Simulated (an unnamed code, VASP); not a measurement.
# PRu in two plane-wave programs

Aim: how closely do two programs agree when they are given the same cell, functional and k mesh? The cell is taken from a series of runs on this material, whose earlier steps may have relaxed, scaled, displaced or heated it; both programs get it as it stands.

Program: the unnamed code. Level of theory: plane waves, with VASP 6.6.1 beside it; BLYP with D3(BJ). Results are calculated unless marked as measured.

**1. Set-up**

It takes space group Pnma (No. 62, orthorhombic). Conventional cell: a = 5.533 Å, b = 3.185 Å, c = 6.131 Å, α = 90.00°, β = 90.00°, γ = 90.00°. Nearest to P lie 6 Ru at 2.33 to 2.55 Å. Nearest to Ru lie 6 P at 2.33 to 2.55 Å. Farther neighbours are not listed.

Structure file:

```xyz
8
Lattice="5.5334 0.0000 0.0000 0.0000 3.1849 0.0000 0.0000 0.0000 6.1313" Properties=species:S:1:pos:R:3 pbc="T T T"
P     3.8164    0.7962    0.4038
P     1.7169    2.3887    5.7275
P     1.0497    0.7962    2.6619
P     4.4836    2.3887    3.4694
Ru    2.6896    0.7962    4.3356
Ru    2.8438    2.3887    1.7957
Ru    5.4562    0.7962    4.8613
Ru    0.0771    2.3887    1.2699
```

**2. VASP: relaxation of cell and atoms, BLYP with D3(BJ)**

The relaxed volume is the usual yardstick between codes: in a stiff, nearly cubic crystal its relative difference is about their pressure difference at one cell divided by the bulk modulus.

Lines of VASP's logs that name or quote its potential files are left out.

INCAR

```
SYSTEM = PRu
PREC = Accurate
ENCUT = 500
EDIFF = 1E-07
NELM = 120
ISMEAR = 0
SIGMA = 0.1
LREAL = .FALSE.
ALGO = Normal
GGA = B5
ALDAX = 1
AGGAX = 1
AGGAC = 1
ALDAC = 0
IVDW = 12
VDW_S6 = 1
VDW_S8 = 2.6996
VDW_A1 = 0.4298
VDW_A2 = 4.2359
NBANDS = 47
LASPH = .TRUE.
LORBIT = 11
LWAVE = .FALSE.
LCHARG = .FALSE.
ISIF = 3
IBRION = 2
NSW = 80
EDIFFG = -0.005
GGA_COMPAT = .FALSE.
NELMIN = 4
KPAR = 2
```

POSCAR

```
PRu
1.0
    5.5333870000      0.0000000000      0.0000000000
    0.0000000000      3.1849340000      0.0000000000
    0.0000000000      0.0000000000      6.1312630000
P Ru
4 4
Direct
    0.6897115636      0.2500001570      0.0658552732
    0.3102884364      0.7500001570      0.9341447268
    0.1897116540      0.2500001570      0.4341446452
    0.8102883460      0.7500001570      0.5658551917
    0.4860592617      0.2500001570      0.7071238014
    0.5139407383      0.7500001570      0.2928760355
    0.9860591714      0.2500001570      0.7928761170
    0.0139408286      0.7500001570      0.2071238830
```

KPOINTS

```
Automatic mesh
0
Gamma
6 10 6
0 0 0
```

Potentials, in the order of the species: P and Ru_pv (PBE family, release 64).

On the command line:

```
$ mpirun -np 2 vasp_std
```

Numbers of over 12 decimals in the logs are rounded to 6 here.

The program printed:

```text
[banner, memory and clock lines left out]
running    2 mpi-ranks, on    1 nodes
 distrk:  each k-point on    1 cores,    2 groups
 distr:  one band on    1 cores,    1 groups

 POSCAR found type information on POSCAR P Ru
 POSCAR found :  2 types and       8 ions
|                                                                             |
|               ----> ADVICE to this user running VASP <----                  |
|                                                                             |
|     You enforced a specific xc type in the INCAR file but a different       |
|     [... a line on the potential file left out ...]
|     I HOPE YOU KNOW WHAT YOU ARE DOING!                                     |
|                                                                             |

 LDA part: xc-table for (Slater(with rela. corr.)+VWN5), standard interpolation
 POSCAR, INCAR and KPOINTS ok, starting setup
 FFT: planning ... GRIDC
 FFT: planning ... GRID_SOFT
 FFT: planning ... GRID
 WAVECAR not read
 entering main loop
       N       E                     dE             d eps       ncg     rms          rms(c)
DAV:   1     0.793608277280E+03    0.79361E+03   -0.42496E+04  9336   0.160E+03
DAV:   2    -0.144144388805E+02   -0.80802E+03   -0.78246E+03  9654   0.474E+02
DAV:   3    -0.544079948212E+02   -0.39994E+02   -0.38876E+02 11256   0.976E+01
DAV:   4    -0.552805611770E+02   -0.87257E+00   -0.86896E+00 10780   0.133E+01
DAV:   5    -0.552986110014E+02   -0.18050E-01   -0.18044E-01 12016   0.188E+00    0.331E+01
DAV:   6    -0.536866809414E+02    0.16119E+01   -0.15311E+01 10096   0.227E+01    0.989E+00
DAV:   7    -0.533568562901E+02    0.32982E+00   -0.34456E+00 10005   0.114E+01    0.966E+00
DAV:   8    -0.532680878558E+02    0.88768E-01   -0.36301E-01 10190   0.376E+00    0.862E-01
DAV:   9    -0.532649004920E+02    0.31874E-02   -0.33027E-02 10923   0.872E-01    0.320E-01
DAV:  10    -0.532652570651E+02   -0.35657E-03   -0.34271E-03 10294   0.331E-01    0.835E-02
DAV:  11    -0.532652139346E+02    0.43130E-04   -0.40726E-04 10706   0.120E-01    0.379E-02
DAV:  12    -0.532652182747E+02   -0.43401E-05   -0.37777E-05 10380   0.322E-02    0.185E-02
DAV:  13    -0.532652153739E+02    0.29008E-05   -0.10030E-05 10345   0.196E-02    0.506E-03
DAV:  14    -0.532652150598E+02    0.31413E-06   -0.60553E-07  9789   0.393E-03    0.195E-03
DAV:  15    -0.532652150477E+02    0.12065E-07   -0.75897E-08  6003   0.142E-03
   1 F= -.63592469E+02 E0= -.63578004E+02  d E =-.635925E+02
[... from here on, the cycles between the ionic steps are left out ...]
   2 F= -.63600843E+02 E0= -.63586730E+02  d E =-.837466E-02
   3 F= -.63603760E+02 E0= -.63590088E+02  d E =-.112910E-01
   6 F= -.63606730E+02 E0= -.63593365E+02  d E =-.766523E-03
   7 F= -.63607282E+02 E0= -.63593945E+02  d E =-.131830E-02
   8 F= -.63607773E+02 E0= -.63594396E+02  d E =-.490780E-03
   9 F= -.63607965E+02 E0= -.63594541E+02  d E =-.683126E-03
  10 F= -.63608336E+02 E0= -.63594935E+02  d E =-.371119E-03
  11 F= -.63608464E+02 E0= -.63595114E+02  d E =-.499076E-03
  12 F= -.63608505E+02 E0= -.63595138E+02  d E =-.540305E-03
  13 F= -.63608540E+02 E0= -.63595115E+02  d E =-.340501E-04
  14 F= -.63608558E+02 E0= -.63595154E+02  d E =-.525733E-04
 curvature:  -0.52 expect dE=-0.584E-04 dE for cont linesearch -0.321E-10
 trial: gam= 0.93567 g(F)=  0.314E-04 g(S)=  0.813E-04 ort =-0.946E-07 (trialstep = 0.769E+00)
 search vector abs. value=  0.239E-03
 bond charge predicted
       N       E                     dE             d eps       ncg     rms          rms(c)
DAV:   1    -0.532395523688E+02    0.24251E-02   -0.17651E-02  9779   0.127E+00    0.919E-02
DAV:   2    -0.532395490663E+02    0.33026E-05   -0.14063E-03  9745   0.263E-01    0.346E-02
DAV:   3    -0.532395294337E+02    0.19633E-04   -0.66130E-05 10515   0.489E-02    0.212E-02
DAV:   4    -0.532395239299E+02    0.55038E-05   -0.25153E-05 10966   0.261E-02    0.632E-03
DAV:   5    -0.532395243578E+02   -0.42786E-06   -0.14979E-06 10537   0.684E-03    0.444E-03
DAV:   6    -0.532395246553E+02   -0.29754E-06   -0.14801E-07  5827   0.185E-03    0.173E-03
DAV:   7    -0.532395247836E+02   -0.12832E-06   -0.52964E-08  4883   0.108E-03    0.441E-04
DAV:   8    -0.532395247911E+02   -0.74597E-08   -0.14211E-08  4729   0.627E-04
  15 F= -.63608611E+02 E0= -.63595151E+02  d E =-.524347E-04
 trial-energy change:   -0.000052  1 .order   -0.000052   -0.000087   -0.000017
 step:   0.9518(harm=  0.9612)  dis= 0.00108  next Energy=   -63.608613 (dE=-0.545E-04)
 reached required accuracy - stopping structural energy minimisation
```

Hardware: 2 MPI ranks of AMD EPYC 9R45 (Zen 5), shared host.

OUTCAR, selected parts (step 2):

```text
ion  position               nearest neighbor table
   1  0.690  0.250  0.066-   6 2.33   6 2.33   7 2.34   5 2.47   8 2.55   8 2.55   2 2.76   2 2.76

  LATTYP: Found a simple orthorhombic cell.
 ALAT       =     3.1849340000
 B/A-ratio  =     1.7373631604
 C/A-ratio  =     1.9250832199

 Subroutine GETGRP returns: Found  8 space group operations
 (whereof  2 operations were pure point group operations)

The static configuration has the point symmetry S_2 .
 The point group associated with its full space group is D_2h.

 Found     96 irreducible k-points:

   k-points           NKPTS =     96   k-points in BZ     NKDIM =     96   number of bands    NBANDS=     47

   dimension x,y,z NGX =    40 NGY =   24 NGZ =   48
   dimension x,y,z NGXF=    80 NGYF=   48 NGZF=   96

   ENCUT  =  500.0 eV  36.75 Ry    6.06 a.u.  10.09  5.81 11.18*2*pi/ulx,y,z

   NELECT =      76.0000    total number of electrons

 k-points in reciprocal lattice and weights: Automatic mesh
   0.00000000  0.00000000  0.00000000       0.003
   0.16666667  0.00000000  0.00000000       0.006
   0.33333333  0.00000000  0.00000000       0.006
   0.50000000  0.00000000  0.00000000       0.003
   0.00000000  0.10000000  0.00000000       0.006
   0.16666667  0.10000000  0.00000000       0.011
   0.33333333  0.10000000  0.00000000       0.011
   0.50000000  0.10000000  0.00000000       0.006
   0.00000000  0.20000000  0.00000000       0.006
[...]
0.33333333  0.50000000  0.50000000       0.006
   0.50000000  0.50000000  0.50000000       0.003

 Edisp (eV)  -10.36658

 average (electrostatic) potential at core
       1 -77.5665       2 -77.5665       3 -77.5665       4 -77.5664       5 -67.6079
       6 -67.6079       7 -67.6079       8 -67.6079

 E-fermi :  12.4673

 k-point     1 :       0.0000    0.0000    0.0000
  band No.  band energies     occupation
    ...
     35      11.2841      2.00000
     36      11.3694      2.00000
     37      11.7200      2.00000
     38      11.9302      2.00000
     39      11.9351      2.00000
     40      13.1646      0.00000
     41      13.7508      0.00000
     42      14.5084      0.00000
     43      14.7675      0.00000
     44      14.7859      0.00000
    ...

 k-point     2 :       0.1667    0.0000    0.0000
  band No.  band energies     occupation
    ...
     35      11.2091      2.00000
     36      11.3163      2.00000
     37      11.8331      2.00000
     38      11.9535      2.00000
     39      12.4246      1.45373
     40      13.1112      0.00000
     41      13.5414      0.00000
     42      14.5885      0.00000
     43      14.9532      0.00000
     44      14.9555      0.00000
    ...

 k-point     3 :       0.3333    0.0000    0.0000
  band No.  band energies     occupation
    ...
     34      10.9111      2.00000
     35      10.9977      2.00000
     36      11.4048      2.00000
     37      11.6700      2.00000
     38      11.7713      2.00000
     39      12.9648      0.00000
     40      13.0921      0.00000
     41      13.4548      0.00000
     42      14.7830      0.00000
     43      15.0018      0.00000
    ...

 Edisp (eV)  -10.36909

  Total      -0.00055     0.02301    -0.03819    -0.00000     0.00000     0.00000
  in kB      -0.00823     0.34254    -0.56854    -0.00000     0.00000     0.00000
  external pressure =       -0.08 kB  Pullay stress =        0.00 kB

  energy-cutoff  :      500.00
  volume of cell :      107.61
      direct lattice vectors                 reciprocal lattice vectors
     5.535247021 -0.000000000  0.000000000     0.180660411  0.000000000  0.000000000
    -0.000000000  3.158614036  0.000000000     0.000000000  0.316594553  0.000000000
     0.000000000  0.000000000  6.154853809     0.000000000  0.000000000  0.162473396

 POSITION                                       TOTAL-FORCE (eV/Angst)
 -----------------------------------------------------------------------------------
      3.83324      0.78965      0.40233         0.003598     -0.000000     -0.000827
      1.70201      2.36896      5.75252        -0.003598      0.000000      0.000827
      1.06562      0.78965      2.67510         0.003598     -0.000000      0.000827
      4.46963      2.36896      3.47976        -0.003598      0.000000     -0.000827
      2.72474      0.78965      4.34824         0.000506      0.000000     -0.003716
      2.81051      2.36896      1.80661        -0.000506      0.000000      0.003716
      5.49236      0.78965      4.88404         0.000506     -0.000000      0.003716
      0.04288      2.36896      1.27082        -0.000506      0.000000     -0.003716
 -----------------------------------------------------------------------------------
    total drift:                               -0.000146     -0.001218      0.000457

  FREE ENERGIE OF THE ION-ELECTRON SYSTEM (eV)
  ---------------------------------------------------
  free  energy   TOTEN  =       -63.6086105015 eV

  energy  without entropy=      -63.5816923409  energy(sigma->0) =      -63.59515142

 reached required accuracy - stopping structural energy minimisation

 total charge
# of ion       s       p       d       tot
------------------------------------------
    1        1.027   1.430   0.000   2.457
    2        1.027   1.430   0.000   2.457
    3        1.027   1.430   0.000   2.457
    4        1.027   1.430   0.000   2.457
    5        0.316   6.303   6.251  12.870
    6        0.316   6.303   6.251  12.870
    7        0.316   6.303   6.251  12.870
    8        0.316   6.303   6.251  12.870
--------------------------------------------------
tot          5.372  30.933  25.003  61.309

[... 3 further parts left out ...]
```

CONTCAR:

```
PRu
   1.00000000000000
     5.5352470214590150   -0.0000000000000000    0.0000000000000000
    -0.0000000000000000    3.1586140357578745    0.0000000000000000
     0.0000000000000000    0.0000000000000000    6.1548538093669967
  P               Ru
     4     4
Direct
     0.6925149046736225    0.2500001570000023    0.0653680648973323
     0.3074850953263775    0.7500001570000023    0.9346319351026681
     0.1925149950736229    0.2500001570000023    0.4346318535026680
     0.8074850049263771    0.7500001570000023    0.5653679833973341
     0.4922529165773341    0.2500001570000023    0.7064736353007991
     0.5077470834226657    0.7500001570000023    0.2935262015992032
     0.9922528262773357    0.2500001570000023    0.7935262830992013
     0.0077471737226644    0.7500001570000023    0.2064737169007990
```

The run keeps the 8 symmetry operations of its start, so it cannot find a distortion of lower symmetry.

(Continued in part 2 of 2.)

[Lines on the potential files, build, host, timing and source positions are cut from VASP's logs without a mark.]

[Logs are printed without paths, hosts, clocks, repeated set-up lines and the standing remarks that a program may print on its own settings, such as how far it seeks lower states.]

[Hosts, paths, dates, database ids (printed as entryN), source tags and the programs' standing remarks are cut or masked in the printed files.]

[VASP runs that did not converge can be left out without a line of their own.]
